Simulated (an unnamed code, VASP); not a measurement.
## Cross-check of Si2Ni between VASP and the unnamed code

Wanted: the spread between two codes on one cell, functional and k mesh. The cell comes out of the VASP series on this material, whose earlier steps may have relaxed, scaled or displaced it; both programs get it as it stands.

Program: the unnamed code. Level of theory: plane waves, with VASP 6.6.1 beside it; relaxation of cell and atoms at PBEsol, DFT+U. Results are calculated unless marked as measured.

## 1. Set-up

The structure is trigonal, space group R-3m (No. 166). Conventional cell: a = 3.761 Å, b = 3.761 Å, c = 9.191 Å, α = 90.00°, β = 90.00°, γ = 120.00°. Ni has 8 Si at 2.30 Å nearest. Si has 4 Ni at 2.30 Å nearest. Farther neighbours are not listed.

Structure file:

```cif
data_structure
_symmetry_space_group_name_H-M 'R-3m:H'
_symmetry_Int_Tables_number 166
_cell_length_a 3.7612
_cell_length_b 3.7612
_cell_length_c 9.1906
_cell_angle_alpha 90.000
_cell_angle_beta 90.000
_cell_angle_gamma 120.000
_cell_volume 112.60
loop_
_atom_site_label
_atom_site_type_symbol
_atom_site_symmetry_multiplicity
_atom_site_Wyckoff_symbol
_atom_site_fract_x
_atom_site_fract_y
_atom_site_fract_z
_atom_site_occupancy
Ni1 Ni 3 a 0.00000 0.00000 0.00000 1
Si1 Si 6 c 0.33333 0.66667 0.41636 1
```

## 2. VASP: relaxation of cell and atoms, PBEsol, DFT+U

The relaxed volume is the usual yardstick between codes: its relative difference is about their pressure difference at one cell divided by the bulk modulus.

Lines of VASP's logs that name or quote its potential files are left out.

Contents of INCAR:

```
SYSTEM = Si2Ni
PREC = Accurate
ENCUT = 450
EDIFF = 1E-06
NELM = 100
ISMEAR = 0
SIGMA = 0.05
LREAL = .FALSE.
ALGO = Normal
GGA = PS
NBANDS = 27
ISPIN = 2
MAGMOM = 1 -1 0 0 0 0
LDAU = .TRUE.
LDAUTYPE = 2
LDAUL = 2 -1
LDAUU = 6.2 0
LDAUJ = 0 0
LDAUPRINT = 1
LASPH = .TRUE.
LMAXMIX = 4
LORBIT = 11
LWAVE = .FALSE.
LCHARG = .FALSE.
KPAR = 8
IBRION = 2
NSW = 50
ISIF = 3
EDIFFG = -0.006
```

Contents of POSCAR:

```
Si2Ni
1.0
    0.0000000000      2.6595518316      2.6595518316
    2.6595518316      0.0000000000      2.6595518316
    5.3104881356      5.3104881356      0.0086155277
Ni Si
2 4
Direct
    0.0000000000      0.0000000000      0.0000000000
    0.0000000000      0.0000000000      0.5000000000
    0.7496890178      0.7496890178      0.3754664734
    0.7496890178      0.7496890178      0.8754664734
    0.2503109822      0.2503109822      0.1245335266
    0.2503109822      0.2503109822      0.6245335266
```

Contents of KPOINTS:

```
Automatic mesh
0
Gamma
10 10 10
0 0 0
```

The projector-augmented-wave data sets are Ni and Si (PBE family, release 64).

Run with:

```sh
$ mpirun -np 8 vasp_std
```

Numbers of over 12 decimals in the logs are rounded to 6 here.

The program printed:

```text
[banner, memory and clock lines left out]
running    8 mpi-ranks, on    1 nodes
 distrk:  each k-point on    1 cores,    8 groups
 distr:  one band on    1 cores,    1 groups

 POSCAR found type information on POSCAR NiSi
 POSCAR found :  2 types and       6 ions
|                                                                             |
|           W    W    AA    RRRRR   N    N  II  N    N   GGGG   !!!           |
|           W    W   A  A   R    R  NN   N  II  NN   N  G    G  !!!           |
|           W    W  A    A  R    R  N N  N  II  N N  N  G       !!!           |
|           W WW W  AAAAAA  RRRRR   N  N N  II  N  N N  G  GGG   !            |
|           WW  WW  A    A  R   R   N   NN  II  N   NN  G    G                |
|           W    W  A    A  R    R  N    N  II  N    N   GGGG   !!!           |
|                                                                             |
|     For optimal performance we recommend to set                             |
|       NCORE = 2 up to number-of-cores-per-socket                            |
|     NCORE specifies how many cores store one orbital (NPAR=cpu/NCORE).      |
|     This setting can greatly improve the performance of VASP for DFT.       |
|     The default, NCORE=1 might be grossly inefficient on modern             |
|     multi-core architectures or massively parallel machines. Do your        |
|     Unfortunately you need to use the default for GW and RPA                |
|     calculations (for HF NCORE is supported but not extensively tested      |
|     yet).                                                                   |
|                                                                             |

|                                                                             |
|               ----> ADVICE to this user running VASP <----                  |
|                                                                             |
|     You enforced a specific xc type in the INCAR file but a different       |
|     [... a line on the potential file left out ...]
|     I HOPE YOU KNOW WHAT YOU ARE DOING!                                     |
|                                                                             |

 LDA part: xc-table for (Slater+PW92), standard interpolation
 POSCAR, INCAR and KPOINTS ok, starting setup
 FFT: planning ... GRIDC
 FFT: planning ... GRID_SOFT
 FFT: planning ... GRID
 WAVECAR not read
 entering main loop
       N       E                     dE             d eps       ncg     rms          rms(c)
DAV:   1     0.192573280685E+03    0.19257E+03   -0.14167E+04 12568   0.127E+03
DAV:   2    -0.171644973463E+02   -0.20974E+03   -0.19946E+03 12641   0.280E+02
DAV:   3    -0.320256409984E+02   -0.14861E+02   -0.14562E+02 14943   0.917E+01
DAV:   4    -0.323547673061E+02   -0.32913E+00   -0.32671E+00 15360   0.125E+01
DAV:   5    -0.323624683284E+02   -0.77010E-02   -0.76969E-02 15881   0.195E+00    0.209E+01
DAV:   6    -0.342195308344E+02   -0.18571E+01   -0.30521E+01 14099   0.105E+02    0.162E+01
DAV:   7    -0.310154437352E+02    0.32041E+01   -0.12496E+01 15206   0.780E+01    0.646E+00
DAV:   8    -0.309839526147E+02    0.31491E-01   -0.12504E+00 18632   0.871E+00    0.298E+00
DAV:   9    -0.309208558312E+02    0.63097E-01   -0.21687E-01 14626   0.852E+00    0.757E-01
DAV:  10    -0.309251341148E+02   -0.42783E-02   -0.26489E-02 19054   0.215E+00    0.422E-01
DAV:  11    -0.309257995969E+02   -0.66548E-03   -0.37835E-03 19606   0.107E+00    0.213E-01
DAV:  12    -0.309260542159E+02   -0.25462E-03   -0.11934E-03 18520   0.862E-01    0.121E-01
DAV:  13    -0.309261454444E+02   -0.91229E-04   -0.16041E-04 17407   0.270E-01    0.370E-02
DAV:  14    -0.309261477725E+02   -0.23281E-05   -0.28753E-05 14441   0.507E-02    0.169E-02
DAV:  15    -0.309261473260E+02    0.44649E-06   -0.31312E-06 13019   0.375E-02
   1 F= -.30926147E+02 E0= -.30924392E+02  d E =-.309261E+02  mag=     0.0000
 curvature:   0.00 expect dE= 0.000E+00 dE for cont linesearch  0.000E+00
 trial: gam= 0.00000 g(F)=  0.423E-06 g(S)=  0.188E-03 ort = 0.000E+00 (trialstep = 0.100E+01)
 search vector abs. value=  0.188E-03
 bond charge predicted
       N       E                     dE             d eps       ncg     rms          rms(c)
DAV:   1    -0.309285739696E+02   -0.24262E-02   -0.22690E-02 14620   0.244E+00    0.470E-01
DAV:   2    -0.309310842991E+02   -0.25103E-02   -0.39868E-02 14870   0.417E+00    0.566E-01
DAV:   3    -0.309261462095E+02    0.49381E-02   -0.16212E-02 14639   0.273E+00    0.829E-02
DAV:   4    -0.309260929755E+02    0.53234E-04   -0.41639E-04 13388   0.122E-01    0.285E-02
DAV:   5    -0.309260805300E+02    0.12445E-04   -0.22299E-05 17811   0.869E-02    0.989E-03
DAV:   6    -0.309260802188E+02    0.31123E-06   -0.56165E-06 16712   0.228E-02
   2 F= -.30926080E+02 E0= -.30924341E+02  d E =0.671072E-04  mag=     0.0000
 trial-energy change:    0.000067  1 .order    0.000014   -0.000188    0.000216
 step:   0.2996(harm=  0.4657)  dis= 0.00001  next Energy=   -30.926174 (dE=-0.267E-04)
 bond charge predicted
       N       E                     dE             d eps       ncg     rms          rms(c)
DAV:   1    -0.309273876124E+02   -0.13071E-02   -0.11142E-02 14612   0.172E+00    0.327E-01
DAV:   2    -0.309285981175E+02   -0.12105E-02   -0.19258E-02 14902   0.291E+00    0.395E-01
DAV:   3    -0.309262019392E+02    0.23962E-02   -0.79248E-03 14545   0.190E+00    0.607E-02
DAV:   4    -0.309261671163E+02    0.34823E-04   -0.19626E-04 13369   0.101E-01    0.167E-02
DAV:   5    -0.309261624891E+02    0.46273E-05   -0.12929E-05 18048   0.602E-02    0.549E-03
DAV:   6    -0.309261627022E+02   -0.21309E-06   -0.16615E-06  9018   0.105E-02
   3 F= -.30926163E+02 E0= -.30924411E+02  d E =-.153761E-04  mag=    -0.0000
 curvature:  -0.21 expect dE=-0.179E-06 dE for cont linesearch -0.202E-07
 trial: gam= 0.02715 g(F)=  0.198E-06 g(S)=  0.652E-06 ort =-0.425E-05 (trialstep = 0.860E+00)
 search vector abs. value=  0.758E-06
 reached required accuracy - stopping structural energy minimisation
```

From OUTCAR (step 2):

```text
ion  position               nearest neighbor table
   1  0.000  0.000  0.000-   3 2.30   6 2.30   5 2.30   4 2.30   4 2.30   4 2.30   5 2.30   5 2.30

  LATTYP: Found a trigonal (rhomboedric) cell.
 ALAT       =     6.5004777373
 COS(alpha) =     0.8326112113

 Subroutine GETGRP returns: Found 12 space group operations
 (whereof 12 operations were pure point group operations)

The static configuration has the point symmetry D_3d.

 Found    116 irreducible k-points:

   k-points           NKPTS =    116   k-points in BZ     NKDIM =    116   number of bands    NBANDS=     27

   dimension x,y,z NGX =    28 NGY =   28 NGZ =   54
   dimension x,y,z NGXF=    56 NGYF=   56 NGZF=  108

   ENCUT  =  450.0 eV  33.07 Ry    5.75 a.u.   6.51  6.51 12.99*2*pi/ulx,y,z

   NELECT =      36.0000    total number of electrons

 k-points in reciprocal lattice and weights: Automatic mesh
   0.00000000  0.00000000  0.00000000       0.001
   0.10000000  0.00000000 -0.00000000       0.006
   0.20000000  0.00000000 -0.00000000       0.006
   0.30000000  0.00000000  0.00000000       0.006
   0.40000000  0.00000000  0.00000000       0.006
   0.50000000  0.00000000  0.00000000       0.003
   0.10000000  0.10000000 -0.00000000       0.006
   0.20000000  0.10000000 -0.00000000       0.012
   0.30000000  0.10000000  0.00000000       0.012
[...]
o =  0.9167  v =  0.0021  0.0011 -1.0000  0.0011  0.0000  0.0000  0.0000  0.0000  0.0000  0.0000      0.0000  0.0000  0.0000  0.0000  0.0000  0.0000  0.0000  0.0000  0.0000  0.0000
  o =  0.9167  v =  0.0000  0.0018  0.0000 -0.0018  1.0000  0.0000  0.0000  0.0000  0.0000  0.0000      0.0000  0.0000  0.0000  0.0000  0.0000  0.0000  0.0000  0.0000  0.0000  0.0000

 average (electrostatic) potential at core
       1 -80.1758       2 -80.1758       3 -79.1569       4 -79.1569       5 -79.1569
       6 -79.1569

 E-fermi :  10.7647

 spin component 1
 k-point     1 :       0.0000    0.0000    0.0000
  band No.  band energies     occupation
    ...
     11       6.3478      1.00000
     12       6.3556      1.00000
     13       6.3556      1.00000
     14       9.5648      1.00000
     15       9.5648      1.00000
     16      11.1348      0.00000
     17      12.4345      0.00000
     18      12.4345      0.00000
     19      12.4617      0.00000
     20      12.4617      0.00000
    ...

 k-point     2 :       0.1000    0.0000   -0.0000
  band No.  band energies     occupation
    ...
     12       6.3498      1.00000
     13       6.3565      1.00000
     14       8.9227      1.00000
     15       9.1623      1.00000
     16      10.3435      1.00000
     17      11.6923      0.00000
     18      11.8750      0.00000
     19      11.8927      0.00000
     20      11.9302      0.00000
     21      13.0240      0.00000
    ...

 k-point     3 :       0.2000    0.0000   -0.0000
  band No.  band energies     occupation
    ...
     12       6.3440      1.00000
     13       6.3596      1.00000
     14       8.0106      1.00000
     15       8.3928      1.00000
     16       8.6705      1.00000
     17      11.1304      0.00000
     18      11.1532      0.00000
     19      11.1664      0.00000
     20      12.1639      0.00000
     21      13.6657      0.00000
    ...

 k-point     4 :       0.3000    0.0000    0.0000
  band No.  band energies     occupation
    ...
     15       7.4680      1.00000
     16       7.6178      1.00000
     17      10.3956      1.00000
     18      10.4352      1.00000
     19      10.7611      0.54077
     20      12.5369      0.00000
     21      12.9873      0.00000
     22      13.0033      0.00000
     23      13.8294      0.00000
     24      14.3306      0.00000
    ...

 k-point     5 :       0.4000    0.0000    0.0000
  band No.  band energies     occupation
    ...
     15       6.9358      1.00000
     16       7.0449      1.00000
     17       9.7977      1.00000
     18       9.8397      1.00000
     19      10.3728      1.00000
     20      12.4834      0.00000
     21      12.6004      0.00000
     22      12.6173      0.00000
     23      12.7653      0.00000
     24      13.9543      0.00000
    ...

 k-point     6 :       0.5000    0.0000    0.0000
  band No.  band energies     occupation
    ...
     15       6.4991      1.00000
     16       6.5735      1.00000
     17       9.5525      1.00000
     18       9.5956      1.00000
     19      10.1368      1.00000
     20      12.0608      0.00000
     21      12.4802      0.00000
     22      12.4971      0.00000
     23      12.8273      0.00000
     24      13.8377      0.00000
    ...

  Total        0.0024609      0.0024609      0.0024609     -0.0032387      0.0032387      0.0032387
  in kB        0.0525606      0.0525606      0.0525606     -0.0691713      0.0691713      0.0691713
  external PRESSURE =       0.0525606 kB  Pullay stress =       0.0000000 kB

  energy-cutoff  :      450.00
  volume of cell :       75.02
      direct lattice vectors                 reciprocal lattice vectors
    -0.000000000  2.659016142  2.659016142    -0.188194106  0.187884845  0.188194106
     2.659016142 -0.000000000  2.659016142     0.187884845 -0.188194106  0.188194106
     5.309307446  5.309307446  0.008724838     0.094251684  0.094251684 -0.094251684

 POSITION                                       TOTAL-FORCE (eV/Angst)
 -----------------------------------------------------------------------------------
      0.00000      0.00000      0.00000         0.000000     -0.000000      0.000000
      2.65465      2.65465      0.00436         0.000000     -0.000000      0.000000
      3.98689      3.98689      3.99016        -0.000585     -0.000585      0.000585
      6.64154      6.64154      3.99452        -0.000585     -0.000585      0.000585
      1.32678      1.32678      1.33224         0.000585      0.000585     -0.000585
      3.98143      3.98143      1.33660         0.000585      0.000585     -0.000585
 -----------------------------------------------------------------------------------
    total drift:                                0.000000     -0.000000     -0.000000

  FREE ENERGIE OF THE ION-ELECTRON SYSTEM (eV)
  ---------------------------------------------------
  free  energy   TOTEN  =       -30.9261627022 eV

  energy  without entropy=      -30.9226597431  energy(sigma->0) =      -30.92441122

 reached required accuracy - stopping structural energy minimisation

 total charge
# of ion       s       p       d       tot
------------------------------------------
    1        0.561   0.819   8.856  10.236
    2        0.561   0.819   8.856  10.236
    3        0.738   0.862   0.000   1.600
    4        0.738   0.862   0.000   1.600
    5        0.738   0.862   0.000   1.600
    6        0.738   0.862   0.000   1.600
--------------------------------------------------
tot          4.072   5.086  17.712  26.871

 magnetization (x)
# of ion       s       p       d       tot
------------------------------------------
    1        0.000  -0.000   0.000   0.000
    2       -0.000   0.000  -0.000  -0.000
    3       -0.000  -0.000   0.000  -0.000
    4        0.000   0.000   0.000   0.000
    5        0.000   0.000   0.000   0.000
    6       -0.000  -0.000   0.000  -0.000
--------------------------------------------------
tot          0.000   0.000   0.000   0.000

[... 1 further part left out ...]
```

CONTCAR:

```
Si2Ni
   1.00000000000000
    -0.0000000000000058    2.6590161420945302    2.6590161420945417
     2.6590161420945302   -0.0000000000000058    2.6590161420945417
     5.3093074459149356    5.3093074459149356    0.0087248383740932
  Ni              Si
     2     4
Direct
     0.0000000000000000    0.0000000000000000    0.0000000000000000
     0.0000000000000000    0.0000000000000000    0.5000000000000000
     0.7496913422100265    0.7496913422100265    0.3754629867849654
     0.7496913422100265    0.7496913422100265    0.8754629867849654
     0.2503086577899734    0.2503086577899734    0.1245370132150346
     0.2503086577899734    0.2503086577899734    0.6245370132150346
```

The moments of the start collapse, so the state is non-magnetic; other starts or orders were not tried. A U on the itinerant d states of such a compound is hard to justify; it moves the bands at the Fermi level. The PAW data sets were made with PBE, which is usual practice but a small mismatch for other functionals. The run keeps the 12 symmetry operations of its start, so it cannot find a distortion of lower symmetry.

(Part 1 of 2 ends here.)

[Lines on the potential files, build, host, timing and source positions are cut from VASP's logs without a mark.]

[Logs are printed without paths, hosts, clocks, repeated set-up lines and the standing remarks that a program may print on its own settings, such as how far it seeks lower states.]

[Hosts, paths, dates, database ids (printed as entryN), source tags and the programs' standing remarks are cut or masked in the printed files.]
